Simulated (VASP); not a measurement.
The system is TaIn.

```
Ta In
1.0
     0.00000    2.98658    2.98658
     2.98658    0.00000    2.98658
     2.98658    2.98658    0.00000
Ta In
1 1
Direct
  0.00000 0.00000 0.00000
  0.75000 0.75000 0.75000
```

The cell was built by a generator and needn't be a form met in nature.

```yaml
Program: VASP 6.6.1
Task: relaxation of cell and atoms
Functional: PBE
Potentials_or_basis: VASP PAW PBE potentials, release 64 (Ta_pv, In_d)
Cutoff: 520 eV
k_mesh: 6 × 6 × 6
Occupations: gaussian, width 0.15 eV
Spin: no spin polarisation
```

At the start: pressure 12.5 GPa; volume 26.64 Å³/atom.

How do energy, volume and symmetry change on relaxing?

Over 3 steps the energy falls by 157.2 meV/atom and the volume is 31.37 Å³/atom (+17.8 %); space group F-43m (No. 216, to 0.05 Å).

Step by step:
| step | energy change (eV) | largest force (eV/Å) | pressure (GPa) | volume (Å³) |
| --- | --- | --- | --- | --- |
| 1 | 0.0000 | 0.0000 | 12.53 | 53.28 |
| 2 | -0.1743 | 0.0000 | -4.72 | 71.01 |
| 3 | -0.3145 | 0.0000 | 0.06 | 62.74 |

Final structure:
```cif
data_structure
_symmetry_space_group_name_H-M 'P 1'
_symmetry_Int_Tables_number 1
_cell_length_a 4.4602
_cell_length_b 4.4602
_cell_length_c 4.4602
_cell_angle_alpha 60.000
_cell_angle_beta 60.000
_cell_angle_gamma 60.000
_cell_volume 62.74
loop_
_atom_site_label
_atom_site_type_symbol
_atom_site_fract_x
_atom_site_fract_y
_atom_site_fract_z
_atom_site_occupancy
Ta1 Ta 0.00000 0.00000 0.00000 1
In1 In 0.75000 0.75000 0.75000 1
```

The PBE cell relaxation behind this (2 atoms in its input) needed 23 s of wall time on one MPI rank of Intel Xeon Platinum 8488C (Sapphire Rapids). Command: `mpirun -np 1 vasp_std > vasp.out`. The host was shared with other jobs.
